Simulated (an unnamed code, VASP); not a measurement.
# ZrO2 in two plane-wave programs

One calculation is typed for both programs; each brings its own data sets. How far apart do they land? The cell is taken from a series of runs on this material, whose earlier steps may have relaxed, scaled, displaced or heated it; both programs get it as it stands.

Main program and level: unnamed code; plane waves, with VASP 6.6.1 beside it; PBEsol.

## 1. Set-up

It takes space group P4_2/mnm (No. 136, tetragonal). Conventional cell: a = 4.851 Å, b = 4.851 Å, c = 3.240 Å, α = 90.00°, β = 90.00°, γ = 90.00°. Zr has 6 O at 2.10 Å nearest. Nearest to O lie 3 Zr at 2.10 Å. Farther neighbours and most contacts between anions are not listed.

## 2. VASP: zone-centre phonons, PBEsol

Second derivatives magnify differences that forces hide, and they need a tight electronic threshold.

Lines of VASP's logs that name or quote its potential files are left out.

File INCAR:

```
SYSTEM = ZrO2
PREC = Accurate
ENCUT = 600
EDIFF = 1E-08
NELM = 120
ISMEAR = 0
SIGMA = 0.01
LREAL = .FALSE.
ALGO = Normal
GGA = PS
NBANDS = 30
LASPH = .TRUE.
LORBIT = 11
LWAVE = .FALSE.
LCHARG = .FALSE.
ISIF = 2
IBRION = 8
LEPSILON = .TRUE.
GGA_COMPAT = .FALSE.
EFERMI = MIDGAP
KPAR = 2
```

File POSCAR:

```
ZrO2
1.0
    4.8514280987      0.0000000000      0.0000000000
    0.0000000000      4.8514280987      0.0000000000
    0.0000000000      0.0000000000      3.2402961515
Zr O
2 4
Direct
    0.0000000000      0.0000000000      0.0000000000
    0.5000000000      0.5000000000      0.5000000000
    0.6942847181      0.3057152819      0.0000000000
    0.1942847181      0.1942847181      0.5000000000
    0.8057152819      0.8057152819      0.5000000000
    0.3057152819      0.6942847181      0.0000000000
```

File KPOINTS:

```
Automatic mesh
0
Gamma
4 4 6
0 0 0
```

Potentials, in the order of the species: Zr_sv and O (PBE family, release 64).

Run with:

```
$ mpirun -np 2 vasp_std
```

Numbers of over 12 decimals in the logs are rounded to 6 here.

Log:

```text
[banner, memory and clock lines left out]
running    2 mpi-ranks, on    1 nodes
 distrk:  each k-point on    1 cores,    2 groups
 distr:  one band on    1 cores,    1 groups

 POSCAR found type information on POSCAR ZrO
 POSCAR found :  2 types and       6 ions
|                                                                             |
|               ----> ADVICE to this user running VASP <----                  |
|                                                                             |
|     You enforced a specific xc type in the INCAR file but a different       |
|     [... a line on the potential file left out ...]
|     I HOPE YOU KNOW WHAT YOU ARE DOING!                                     |
|                                                                             |

 LDA part: xc-table for (Slater+PW92), standard interpolation
 POSCAR, INCAR and KPOINTS ok, starting setup
 FFT: planning ... GRIDC
 FFT: planning ... GRID_SOFT
 FFT: planning ... GRID
 WAVECAR not read
 entering main loop
       N       E                     dE             d eps       ncg     rms          rms(c)
DAV:   1     0.484720239032E+03    0.48472E+03   -0.29612E+04  1440   0.180E+03
DAV:   2    -0.366334488305E+02   -0.52135E+03   -0.50310E+03  1874   0.450E+02
DAV:   3    -0.688726135155E+02   -0.32239E+02   -0.32064E+02  2092   0.110E+02
DAV:   4    -0.706680643222E+02   -0.17955E+01   -0.17940E+01  2120   0.202E+01
DAV:   5    -0.707150252858E+02   -0.46961E-01   -0.46960E-01  1836   0.279E+00    0.383E+01
DAV:   6    -0.597966438094E+02    0.10918E+02   -0.57138E+01  1760   0.482E+01    0.166E+01
DAV:   7    -0.597426327800E+02    0.54011E-01   -0.38112E+00  2030   0.111E+01    0.982E+00
DAV:   8    -0.596884697098E+02    0.54163E-01   -0.45569E-01  1568   0.493E+00    0.901E-01
DAV:   9    -0.596830720845E+02    0.53976E-02   -0.86337E-02  1812   0.162E+00    0.595E-01
DAV:  10    -0.596838378335E+02   -0.76575E-03   -0.19021E-02  1618   0.111E+00    0.338E-01
DAV:  11    -0.596835368463E+02    0.30099E-03   -0.31866E-03  1602   0.438E-01    0.981E-02
DAV:  12    -0.596835090886E+02    0.27758E-04   -0.21889E-04  1780   0.104E-01    0.204E-02
DAV:  13    -0.596835108253E+02   -0.17368E-05   -0.19209E-05  1920   0.302E-02    0.654E-03
DAV:  14    -0.596835109713E+02   -0.14593E-06   -0.74466E-07  1848   0.488E-03    0.140E-03
DAV:  15    -0.596835109958E+02   -0.24550E-07   -0.78426E-08  1706   0.209E-03    0.846E-04
DAV:  16    -0.596835109911E+02    0.47075E-08   -0.48030E-09   896   0.577E-04
   1 F= -.59683511E+02 E0= -.59683511E+02  d E =0.000000E+00
 Linear response reoptimize wavefunctions to high precision
DAV:   1    -0.596835109762E+02    0.14894E-07   -0.24677E-09   846   0.421E-04
DAV:   2    -0.596835109763E+02   -0.54570E-10   -0.56869E-10   822   0.191E-04
 Linear response G [H, r] |phi>, progress :
  Direction:   1
       N       E                     dE             d eps       ncg     rms
RMM:   1    -0.183090197245E+03   -0.18309E+03    0.13709E+03  3063   0.192E+02
RMM:   2    -0.182651308500E+03    0.43889E+00   -0.78241E+01  2645   0.375E+01
RMM:   3    -0.185646597426E+03   -0.29953E+01   -0.18106E+01  3149   0.125E+01
RMM:   4    -0.186183056015E+03   -0.53646E+00   -0.27766E+00  3424   0.495E+00
RMM:   5    -0.186283391850E+03   -0.10034E+00   -0.52014E-01  3454   0.189E+00
RMM:   6    -0.186300722405E+03   -0.17331E-01   -0.10540E-01  3492   0.791E-01
RMM:   7    -0.186304214545E+03   -0.34921E-02   -0.20388E-02  3462   0.348E-01
RMM:   8    -0.186304756276E+03   -0.54173E-03   -0.45955E-02  3509   0.169E-01
RMM:   9    -0.186305153852E+03   -0.39758E-03   -0.25681E-02  3541   0.881E-02
RMM:  10    -0.186305188843E+03   -0.34991E-04   -0.14001E-02  3455   0.486E-02
RMM:  11    -0.186305287745E+03   -0.98902E-04   -0.11313E-02  3422   0.273E-02
RMM:  12    -0.186305270952E+03    0.16793E-04   -0.71367E-03  3341   0.158E-02
RMM:  13    -0.186305294041E+03   -0.23089E-04   -0.51951E-03  3310   0.921E-03
RMM:  14    -0.186305287072E+03    0.69688E-05   -0.35526E-03  3207   0.558E-03
RMM:  15    -0.186305293447E+03   -0.63751E-05   -0.25073E-03  3152   0.343E-03
RMM:  16    -0.186305290748E+03    0.26989E-05   -0.17948E-03  3091   0.221E-03
RMM:  17    -0.186305292567E+03   -0.18189E-05   -0.12408E-03  2985   0.145E-03
RMM:  18    -0.186305291661E+03    0.90640E-06   -0.89941E-04  2788   0.102E-03
RMM:  19    -0.186305292182E+03   -0.52108E-06   -0.59451E-04  2662   0.751E-04
RMM:  20    -0.186305291862E+03    0.31987E-06   -0.42306E-04  2534   0.595E-04
RMM:  21    -0.186305291998E+03   -0.13651E-06   -0.26055E-04  2395   0.499E-04
RMM:  22    -0.186305291866E+03    0.13261E-06   -0.16796E-04  2244   0.444E-04
RMM:  23    -0.186305291849E+03    0.17007E-07   -0.94326E-05  2111   0.413E-04
RMM:  24    -0.186305291875E+03   -0.26015E-07   -0.54804E-05  2027   0.396E-04
[...]
RMM:  14    -0.102286810475E+01   -0.52296E-05   -0.35456E-05  2982   0.788E-04    0.499E-05
RMM:  15    -0.102286715291E+01    0.95184E-06   -0.21562E-05  2705   0.434E-04    0.135E-04
RMM:  16    -0.102287134047E+01   -0.41876E-05   -0.14970E-05  2610   0.345E-04    0.157E-05
RMM:  17    -0.102287093183E+01    0.40864E-06   -0.83343E-06  1926   0.187E-04    0.337E-05
RMM:  18    -0.102287169561E+01   -0.76377E-06   -0.62400E-06  1640   0.132E-04    0.108E-05
[...]
RMM:   3    -0.668935551032E+00   -0.30922E-02   -0.48309E-02  3023   0.556E-01    0.885E-02
RMM:   4    -0.670732157443E+00   -0.17966E-02   -0.77961E-03  3565   0.207E-01    0.476E-02
RMM:   5    -0.670784678690E+00   -0.52521E-04   -0.54068E-04  3464   0.762E-02    0.105E-02
RMM:   6    -0.670745901452E+00    0.38777E-04   -0.10998E-04  3726   0.316E-02    0.416E-03
RMM:   7    -0.670734796519E+00    0.11105E-04   -0.30463E-05  3764   0.150E-02    0.175E-03
RMM:   8    -0.670731838756E+00    0.29578E-05   -0.14198E-05  3770   0.813E-03    0.705E-04
RMM:   9    -0.670734411486E+00   -0.25727E-05   -0.30671E-06  3714   0.509E-03    0.132E-04
RMM:  10    -0.670735372811E+00   -0.96133E-06   -0.53338E-06  3945   0.325E-03    0.972E-05
RMM:  11    -0.670736627807E+00   -0.12550E-05   -0.26467E-06  3879   0.228E-03    0.821E-05
RMM:  12    -0.670736866702E+00   -0.23889E-06   -0.27767E-06  4110   0.166E-03    0.118E-04
RMM:  13    -0.670735909839E+00    0.95686E-06   -0.12118E-06  3649   0.129E-03    0.168E-04
RMM:  14    -0.670734795249E+00    0.11146E-05   -0.15526E-06  3707   0.102E-03    0.246E-04
RMM:  15    -0.670735415993E+00   -0.62074E-06   -0.57274E-07  3593   0.805E-04    0.241E-04
RMM:  16    -0.670734212643E+00    0.12033E-05   -0.10059E-06  3490   0.682E-04    0.311E-04
RMM:  17    -0.670734207930E+00    0.47132E-08   -0.29969E-07  4084   0.526E-04    0.324E-04
RMM:  18    -0.670735925754E+00   -0.17178E-05   -0.65271E-07  3871   0.495E-04    0.274E-04
RMM:  19    -0.670739627040E+00   -0.37013E-05   -0.16338E-07  4506   0.538E-04    0.152E-04
RMM:  20    -0.670741515051E+00   -0.18880E-05   -0.28678E-07  4097   0.382E-04    0.112E-04
RMM:  21    -0.670742366767E+00   -0.85172E-06   -0.93826E-08  3600   0.278E-04    0.103E-04
RMM:  22    -0.670742957586E+00   -0.59082E-06   -0.22307E-07  3650   0.222E-04    0.979E-05
RMM:  23    -0.670742781825E+00    0.17576E-06   -0.76854E-08  3283   0.182E-04    0.973E-05
 first order change of Fermi-energy  -0.85007E-04
 force on displaced ion       1 direction 3 :   0.000   0.000  -6.917
 Born effective charge ion    1 direction 3 :   0.000   0.000   6.523
 Linear response progress:
  Degree of freedom:   3/  4
       N       E                     dE             d eps       ncg     rms          rms(c)
RMM:   1    -0.385960134552E+00   -0.38596E+00    0.15123E-01  5412   0.289E+00
RMM:   2    -0.371501904216E+00    0.14458E-01   -0.23390E-02  4768   0.610E-01    0.351E-01
RMM:   3    -0.372986641842E+00   -0.14847E-02   -0.35659E-03  4801   0.252E-01    0.211E-01
RMM:   4    -0.374612060859E+00   -0.16254E-02   -0.13536E-03  4914   0.151E-01    0.620E-02
RMM:   5    -0.374809664397E+00   -0.19760E-03   -0.39333E-04  5379   0.658E-02    0.139E-02
RMM:   6    -0.374817170163E+00   -0.75058E-05   -0.62293E-05  5798   0.270E-02    0.114E-02
RMM:   7    -0.374802393347E+00    0.14777E-04   -0.24379E-06  5820   0.126E-02    0.800E-03
RMM:   8    -0.374781667319E+00    0.20726E-04   -0.12015E-06  5183   0.102E-02    0.112E-03
RMM:   9    -0.374783474348E+00   -0.18070E-05   -0.12413E-05  6151   0.432E-03    0.536E-04
RMM:  10    -0.374783693766E+00   -0.21942E-06    0.34122E-06  6127   0.215E-03    0.344E-04
RMM:  11    -0.374783256280E+00    0.43749E-06    0.12723E-06  6212   0.112E-03    0.148E-04
RMM:  12    -0.374782996591E+00    0.25969E-06    0.41313E-06  6128   0.639E-04    0.747E-05
RMM:  13    -0.374783061367E+00   -0.64775E-07    0.24054E-06  6247   0.371E-04    0.354E-05
RMM:  14    -0.374783193498E+00   -0.13213E-06    0.21029E-06  6267   0.221E-04    0.248E-05
RMM:  15    -0.374783297153E+00   -0.10365E-06    0.12916E-06  5968   0.138E-04    0.118E-05
RMM:  16    -0.374783378413E+00   -0.81261E-07    0.97638E-07  6160   0.894E-05    0.121E-05
RMM:  17    -0.374783429470E+00   -0.51056E-07    0.57834E-07  6054   0.554E-05    0.576E-06
RMM:  18    -0.374783491563E+00   -0.62093E-07    0.97390E-08  6421   0.365E-05    0.417E-06
RMM:  19    -0.374783488273E+00    0.32893E-08    0.12958E-07  6188   0.221E-05    0.282E-06
RMM:  20    -0.374783494852E+00   -0.65788E-08    0.11953E-07  5947   0.154E-05    0.215E-06
RMM:  21    -0.374783501009E+00   -0.61569E-08    0.40119E-08  5689   0.113E-05    0.870E-07
 first order change of Fermi-energy   0.16854E+00
 force on displaced ion       3 direction 1 : -11.049   7.233   0.000
 Born effective charge ion    3 direction 1 :  -2.784   1.459   0.000
 Linear response progress:
  Degree of freedom:   4/  4
       N       E                     dE             d eps       ncg     rms          rms(c)
RMM:   1    -0.376637756496E+00   -0.37664E+00    0.17001E-01  4289   0.290E+00
RMM:   2    -0.361934160605E+00    0.14704E-01   -0.25349E-02  3700   0.602E-01    0.245E-01
RMM:   3    -0.363844335004E+00   -0.19102E-02   -0.42337E-03  3929   0.246E-01    0.132E-01
RMM:   4    -0.365754572495E+00   -0.19102E-02   -0.10972E-03  3786   0.155E-01    0.323E-02
RMM:   5    -0.366026299484E+00   -0.27173E-03   -0.36532E-04  4478   0.588E-02    0.121E-02
RMM:   6    -0.366027978671E+00   -0.16792E-05   -0.45236E-05  4448   0.197E-02    0.655E-03
RMM:   7    -0.365982142806E+00    0.45836E-04   -0.79898E-06  4335   0.941E-03    0.181E-03
RMM:   8    -0.365989568402E+00   -0.74256E-05   -0.62326E-06  4659   0.441E-03    0.108E-03
RMM:   9    -0.365996987811E+00   -0.74194E-05   -0.72707E-06  4764   0.221E-03    0.271E-04
RMM:  10    -0.365995424516E+00    0.15633E-05   -0.65435E-06  4820   0.110E-03    0.120E-04
RMM:  11    -0.365995189424E+00    0.23509E-06   -0.35985E-06  5006   0.589E-04    0.741E-05
RMM:  12    -0.365995137297E+00    0.52128E-07   -0.23061E-06  5152   0.301E-04    0.790E-05
RMM:  13    -0.365995077279E+00    0.60018E-07   -0.12389E-06  4788   0.172E-04    0.520E-05
RMM:  14    -0.365994763280E+00    0.31400E-06   -0.94875E-07  4436   0.124E-04    0.446E-05
RMM:  15    -0.365994859858E+00   -0.96578E-07   -0.71386E-07  4871   0.681E-05    0.308E-05
RMM:  16    -0.365994885101E+00   -0.25244E-07   -0.33294E-07  4776   0.429E-05    0.161E-05
RMM:  17    -0.365994891194E+00   -0.60929E-08   -0.20086E-07  5019   0.258E-05    0.114E-05
RMM:  18    -0.365994893841E+00   -0.26463E-08   -0.13987E-07  4664   0.171E-05    0.704E-06
RMM:  19    -0.365994897627E+00   -0.37859E-08   -0.93362E-08  4574   0.140E-05    0.317E-06
 first order change of Fermi-energy  -0.10108E-02
 force on displaced ion       3 direction 3 :  -0.015   0.015  -9.245
 Born effective charge ion    3 direction 3 :   0.001  -0.001  -3.265
 Born effective charges drift removed
 Linear response finished
```

Hardware: 2 MPI ranks of Intel Xeon at 2.80GHz (Skylake/Cascade Lake), shared host.

[end of part 1 of 3]

[Lines on the potential files, build, host, timing and source positions are cut from VASP's logs without a mark.]

[Logs are printed without paths, hosts, clocks, repeated set-up lines and the standing remarks that a program may print on its own settings, such as how far it seeks lower states.]

[Hosts, paths, dates, database ids (printed as entryN), source tags and the programs' standing remarks are cut or masked in the printed files.]

[VASP runs that did not converge can be left out without a line of their own.]
